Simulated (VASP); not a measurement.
# H4BrN (P1) in VASP: single point with PBEsol+D3(BJ)

Aim: the single point of H4BrN with PBEsol+D3(BJ).

All numbers are computed with VASP 6.6.1; they aren't measurements. Logs are shortened: lines on timing, memory, paths and dates and some standing lists are left out, and cuts for length are marked.

### 1 The cell of the first run

The typed cell holds 6 atoms: a = 4.000 Å, b = 4.000 Å, c = 4.000 Å, α = 90.00°, β = 90.00°, γ = 90.00°.

### 2 Single point, PBEsol+D3(BJ)

INCAR reads:

```
PREC     = Accurate       # precision mode
ENCUT    = 520            # plane-wave cutoff, eV
EDIFF    = 1E-6           # SCF threshold, eV
ISMEAR   = 0              # smearing method
SIGMA    = 0.01           # smearing width, eV
LREAL    = False          # projectors in reciprocal space
LASPH    = True           # aspherical terms in the spheres
NELM     = 120            # most SCF steps
ALGO     = Normal         # electronic algorithm
ISIF     = 2              # what is computed and relaxed
LWAVE    = False          # write WAVECAR
LCHARG   = False          # write CHGCAR
GGA      = PS             # functional
IVDW     = 12             # dispersion correction
NBANDS   = 17             # bands
GGA_COMPAT= False
```

KPOINTS reads:

```
regular mesh
0
Gamma
  2 2 2
```

POSCAR reads:

```
H4BrN
1.0
    4.0000000000      0.0000000000      0.0000000000
    0.0000000000      4.0000000000      0.0000000000
    0.0000000000      0.0000000000      4.0000000000
H Br N
4 1 1
Direct
    0.1481895000      0.1514802500      0.1800490000
    0.1681000000      0.8413755000      0.8909805000
    0.8387267500      0.8696912500      0.1439047500
    0.9038055000      0.1590980000      0.8379215000
    0.4971110000      0.4988950000      0.4971922500
    0.0122470000      0.0047452500      0.0122130000
```

Potentials or basis: VASP PAW PBE potentials, release 64 (H, Br, N).

Launch:

```console
$ cat potpaw_PBE.64/H/POTCAR potpaw_PBE.64/Br/POTCAR potpaw_PBE.64/N/POTCAR > POTCAR
$ mpirun -np 1 vasp_std > vasp.out
```

OUTCAR:

```text
PREC = Accurate
   ENCUT = 520
   EDIFF = 1E-6
   ISMEAR = 0
   LREAL = False
   LASPH = True
   NELM = 120
   ISIF = 2
   GGA = PS
   IVDW = 12
 IVDW          = 12

 ion  position               nearest neighbor table
   1  0.148  0.151  0.180-   6 1.04
   2  0.168  0.841  0.891-   6 1.03
   3  0.839  0.870  0.144-   6 1.03
   4  0.904  0.159  0.838-   6 1.03
   5  0.497  0.499  0.497-
   6  0.012  0.005  0.012-   2 1.03   3 1.03   4 1.03   1 1.04

  LATTYP: Found a simple cubic cell.
 ALAT       =     4.0000000000

  Lattice vectors:

 A1 = (   4.0000000000,   0.0000000000,   0.0000000000)
 A2 = (   0.0000000000,   4.0000000000,   0.0000000000)
 A3 = (   0.0000000000,   0.0000000000,   4.0000000000)

Analysis of symmetry for initial positions (statically):
=====================================================================
 Subroutine PRICEL returns:
 Original cell was already a primitive cell.

 Routine SETGRP: Setting up the symmetry group for a
 simple cubic supercell.

 Subroutine GETGRP returns: Found  1 space group operations
 (whereof  1 operations were pure point group operations)
 out of a pool of 48 trial point group operations.

The static configuration has the point symmetry C_1 .

Analysis of symmetry for dynamics (positions and initial velocities):
=====================================================================
 Subroutine PRICEL returns:
 Original cell was already a primitive cell.

 Routine SETGRP: Setting up the symmetry group for a
 simple cubic supercell.

 Subroutine GETGRP returns: Found  1 space group operations
 (whereof  1 operations were pure point group operations)
 out of a pool of 48 trial point group operations.

The dynamic configuration has the point symmetry C_1 .

 Subroutine INISYM returns: Found  1 space group operations
 (whereof  1 operations are pure point group operations),
 and found     1 'primitive' translations

----------------------------------------------------------------------------------------

                                     Primitive cell

  volume of cell :      64.0000

  direct lattice vectors                    reciprocal lattice vectors
     4.000000000  0.000000000  0.000000000     0.250000000  0.000000000  0.000000000
     0.000000000  4.000000000  0.000000000     0.000000000  0.250000000  0.000000000
     0.000000000  0.000000000  4.000000000     0.000000000  0.000000000  0.250000000

  length of vectors
     4.000000000  4.000000000  4.000000000     0.250000000  0.250000000  0.250000000

  position of ions in fractional coordinates (direct lattice)
     0.148189500  0.151480250  0.180049000
     0.168100000  0.841375500  0.890980500
     0.838726750  0.869691250  0.143904750
     0.903805500  0.159098000  0.837921500
     0.497111000  0.498895000  0.497192250
     0.012247000  0.004745250  0.012213000

  ion indices of the primitive-cell ions
   primitive index   ion index
                 1           1
                 2           2
                 3           3
                 4           4
                 5           5
                 6           6

----------------------------------------------------------------------------------------

 KPOINTS: regular mesh

Automatic generation of k-mesh.
 Grid dimensions read from file:
 generate k-points for:    2    2    2

 Generating k-lattice:

  Cartesian coordinates                     Fractional coordinates (reciprocal lattice)
     0.125000000  0.000000000  0.000000000     0.500000000  0.000000000  0.000000000
     0.000000000  0.125000000  0.000000000     0.000000000  0.500000000  0.000000000
     0.000000000  0.000000000  0.125000000     0.000000000  0.000000000  0.500000000

  Length of vectors
     0.125000000  0.125000000  0.125000000

  Shift w.r.t. Gamma in fractional coordinates (k-lattice)
     0.000000000  0.000000000  0.000000000

 Subroutine IBZKPT returns following result:
 ===========================================

 Found      8 irreducible k-points:

 Following reciprocal coordinates:
            Coordinates               Weight
  0.000000  0.000000  0.000000      1.000000
  0.500000  0.000000  0.000000      1.000000
  0.000000  0.500000  0.000000      1.000000
  0.000000  0.000000  0.500000      1.000000
  0.500000  0.500000  0.000000      1.000000
  0.000000  0.500000  0.500000      1.000000
  0.500000  0.000000  0.500000      1.000000
  0.500000  0.500000  0.500000      1.000000
   k-points           NKPTS =      8   k-points in BZ     NKDIM =      8   number of bands    NBANDS=     17
   number of dos      NEDOS =    301   number of ions     NIONS =      6
   total plane-waves  NPLWV =  27000
   dimension x,y,z NGX =    30 NGY =   30 NGZ =   30
   dimension x,y,z NGXF=    60 NGYF=   60 NGZF=   60
   ions per type =               4   1   1
   NGX,Y,Z   is equivalent  to a cutoff of  12.47, 12.47, 12.47 a.u.
   NGXF,Y,Z  is equivalent  to a cutoff of  24.94, 24.94, 24.94 a.u.
 SYSTEM =  unknown system
   PREC   = accura    normal or accurate (medium, high low for compatibility)
   ISTART =      0    job   : 0-new  1-cont  2-samecut
   ICHARG =      2    charge: 1-file 2-atom 10-const
   ISPIN  =      1    spin polarized calculation?
   LNONCOLLINEAR =      F non collinear calculations
   LSORBIT =      F    spin-orbit coupling
   LASPH  =      T    aspherical Exc in radial PAW
   ENCUT  =  520.0 eV  38.22 Ry    6.18 a.u.   7.44  7.44  7.44*2*pi/ulx,y,z
   NELM   =    120;   NELMIN=  2; NELMDL= -5     # of ELM steps
   EDIFF  = 0.1E-05   stopping-criterion for ELM
   LREAL  =      F    real-space projection
   EDIFFG = 0.1E-04   stopping-criterion for IOM
   NSW    =      0    number of steps for IOM
   IBRION =     -1    ionic relax: 0-MD 1-quasi-New 2-CG
   NFREE  =      0    steps in history (QN), initial steepest desc. (CG)
   ISIF   =      2    stress and relaxation
   ISYM   =      2    0-nonsym 1-usesym 2-fastsym
   POTIM  = 0.5000    time-step for ionic-motion
   TEBEG  =    0.0;   TEEND  =   0.0 temperature during run
   PSTRESS=    0.0 pullay stress
   NELECT =      16.0000    total number of electrons
   NUPDOWN=      -1.0000    fix difference up-down
   EMIN   =  10.00;   EMAX   =-10.00  energy-range for DOS
   EFERMI =   0.00;   METHOD = LEGACY
   ISMEAR =     0;   SIGMA  =   0.01  broadening in eV -4-tet -1-fermi 0-gaus
   EFERMI_NEDOS =   21; number of points for ismear=-14 and -15
   IALGO  =     38    algorithm
   IMIX   =      4    mixing-type and parameters
     AMIX     =   0.40;   BMIX     =  1.00
     AMIX_MAG =   1.60;   BMIX_MAG =  1.00
  volume/ion in A,a.u.               =      10.67        71.98
  Fermi-wavevector in a.u.,A,eV,Ry     =   1.031307  1.948889 14.471090  1.063595
  Thomas-Fermi vector in A             =   2.165449
   LORBIT       =      0    0 simple, 1 ext, 2 COOP (PROOUT), +10 PAW based schemes
   GGA     = PS    functional components
   LHFCALC =     F    Hartree Fock is set to
   AEXX    =    0.0000 exact exchange contribution
   IVDW    =    12    specifies the selected vdW correction
   LEPSILON=     F    determine dielectric tensor
   LRPA    =     F    only Hartree local field effects (RPA)
 non-spin polarized calculation
 Gauss-broadening in eV      SIGMA  =   0.01
  energy-cutoff  :      520.00
  volume of cell :       64.00
 maximum number of plane-waves:      1750
 NGX is ok and might be reduce to    30
   NGX = 15   NGY = 15   NGZ = 15

 number of electron      15.9999999 magnetization

 Free energy of the ion-electron system (eV)
  ---------------------------------------------------
  ext. energy  EPLUGINS =         0.00000000
  ---------------------------------------------------
  free energy    TOTEN  =       -26.81073549 eV

  energy without entropy =      -26.81073549  energy(sigma->0) =      -26.81073549

 E-fermi :  -0.1838     XC(G=0):  -8.3904

 val. band max:       -0.2608975275   @ k =   0.5000   0.5000   0.0000
 cond. band min:       3.6831758967   @ k =   0.0000   0.0000   0.0000
 fundamental gap:      3.9440734241
 Fermi energy:        -0.1838369905

 k-point     1 :       0.0000    0.0000    0.0000
  band No.  band energies     occupation
      1     -18.7315      2.00000
      2     -12.9302      2.00000
      3      -8.1284      2.00000
      4      -7.9881      2.00000
      5      -7.7853      2.00000
      6      -0.3923      2.00000
[... 9 lines left out ...]
     16      14.1494      0.00000
     17      14.1656      0.00000

 k-point     2 :       0.5000    0.0000    0.0000
  band No.  band energies     occupation
      1     -18.6485      2.00000
      2     -12.9797      2.00000
      3      -8.0633      2.00000
      4      -7.9482      2.00000
      5      -7.7957      2.00000
      6      -2.2333      2.00000
[... 9 lines left out ...]
     16      11.4222      0.00000
     17      11.6263      0.00000

 k-point     3 :       0.0000    0.5000    0.0000
  band No.  band energies     occupation
      1     -18.6461      2.00000
      2     -12.9906      2.00000
      3      -8.1443      2.00000
      4      -7.9488      2.00000
      5      -7.6991      2.00000
      6      -2.1929      2.00000
[... 9 lines left out ...]
     16      11.3985      0.00000
     17      11.4892      0.00000

 k-point     4 :       0.0000    0.0000    0.5000
  band No.  band energies     occupation
      1     -18.6458      2.00000
      2     -12.9889      2.00000
      3      -8.1519      2.00000
      4      -7.9280      2.00000
      5      -7.7216      2.00000
      6      -2.1965      2.00000
[... 9 lines left out ...]
     16      11.2952      0.00000
     17      11.5952      0.00000

 k-point     5 :       0.5000    0.5000    0.0000
  band No.  band energies     occupation
      1     -18.5908      2.00000
      2     -12.7640      2.00000
      3      -8.4506      2.00000
      4      -8.2232      2.00000
      5      -7.8358      2.00000
      6      -1.3851      2.00000
[... 9 lines left out ...]
     16      13.6160      0.00000
     17      14.9918      0.00000

 k-point     6 :       0.0000    0.5000    0.5000
  band No.  band energies     occupation
      1     -18.5884      2.00000
      2     -12.7662      2.00000
      3      -8.4987      2.00000
      4      -8.3679      2.00000
      5      -7.6300      2.00000
      6      -1.3674      2.00000
[... 9 lines left out ...]
     16      13.3731      0.00000
     17      15.1205      0.00000

 k-point     7 :       0.5000    0.0000    0.5000
  band No.  band energies     occupation
      1     -18.5902      2.00000
      2     -12.7642      2.00000
      3      -8.4659      2.00000
      4      -8.1903      2.00000
      5      -7.8597      2.00000
      6      -1.3802      2.00000
[... 9 lines left out ...]
     16      13.7267      0.00000
     17      15.1491      0.00000

 k-point     8 :       0.5000    0.5000    0.5000
  band No.  band energies     occupation
      1     -18.5414      2.00000
      2     -12.6035      2.00000
      3      -8.3541      2.00000
      4      -8.2263      2.00000
      5      -8.0320      2.00000
      6      -1.7936      2.00000
[... 9 lines left out ...]
     16      16.6964      0.00000
     17      16.7381      0.00000

------------------------ aborting loop because EDIFF is reached ----------------------------------------

 Edisp (eV)   -0.35086

 E8    (eV) :    -0.1755

  FORCE on cell =-STRESS in cart. coord.  units (eV):
  Direction    XX          YY          ZZ          XY          YZ          ZX
  --------------------------------------------------------------------------------------
  -------------------------------------------------------------------------------------
  Total       1.08013     0.76216     0.67362    -0.16127    -0.06751    -0.14454
  in kB      27.04002    19.07995    16.86338    -4.03718    -1.68996    -3.61844
  external pressure =       20.99 kB  Pullay stress =        0.00 kB

 VOLUME and BASIS-vectors are now :
 -----------------------------------------------------------------------------
  energy-cutoff  :      520.00
  volume of cell :       64.00
      direct lattice vectors                 reciprocal lattice vectors
     4.000000000  0.000000000  0.000000000     0.250000000  0.000000000  0.000000000
     0.000000000  4.000000000  0.000000000     0.000000000  0.250000000  0.000000000
     0.000000000  0.000000000  4.000000000     0.000000000  0.000000000  0.250000000

 POSITION                                       TOTAL-FORCE (eV/Angst)
 -----------------------------------------------------------------------------------
      0.59276      0.60592      0.72020         0.283554      0.136866      0.086680
      0.67240      3.36550      3.56392         0.552826     -0.434999     -0.397937
      3.35491      3.47877      0.57562        -0.631839     -0.361993      0.333207
      3.61522      0.63639      3.35169        -0.536405      0.304593     -0.304441
      1.98844      1.99558      1.98877         0.031946      0.013666      0.040872
      0.04899      0.01898      0.04885         0.299917      0.341868      0.241619
 -----------------------------------------------------------------------------------
    total drift:                               -0.000160      0.000157     -0.000347

  FREE ENERGIE OF THE ION-ELECTRON SYSTEM (eV)
  ---------------------------------------------------
  free  energy   TOTEN  =       -27.1615940281 eV

  energy  without entropy=      -27.1615940281  energy(sigma->0) =      -27.16159403
```

It took 5.1 s on 1 thread of Intel Xeon 6975P-C (Granite Rapids), shared host; peak memory 0.18 GiB.

What came out:

| Quantity | Value |
| --- | --- |
| Free energy | -27.1616 eV |
| Pressure | 2.1 GPa |
| Largest force | 0.808 eV/Å |
| Band gap on the k mesh | 3.94 eV (least direct gap 4.02 eV) |
| Dispersion energy per atom | -0.058 eV |

Forces in eV/Å, atoms in the order of the input:
```
H    0.284  0.137  0.087
H    0.553 -0.435 -0.398
H   -0.632 -0.362  0.333
H   -0.536  0.305 -0.304
Br   0.032  0.014  0.041
N    0.300  0.342  0.242
```

Stress tensor (GPa, compression positive):
```
 2.70 -0.40 -0.36
-0.40  1.91 -0.17
-0.36 -0.17  1.69
```

Caveat: the k points lie up to 0.79 Å⁻¹ apart; three body term missing; the PAW data sets were made with another functional, which shifts forces and pressure a little.
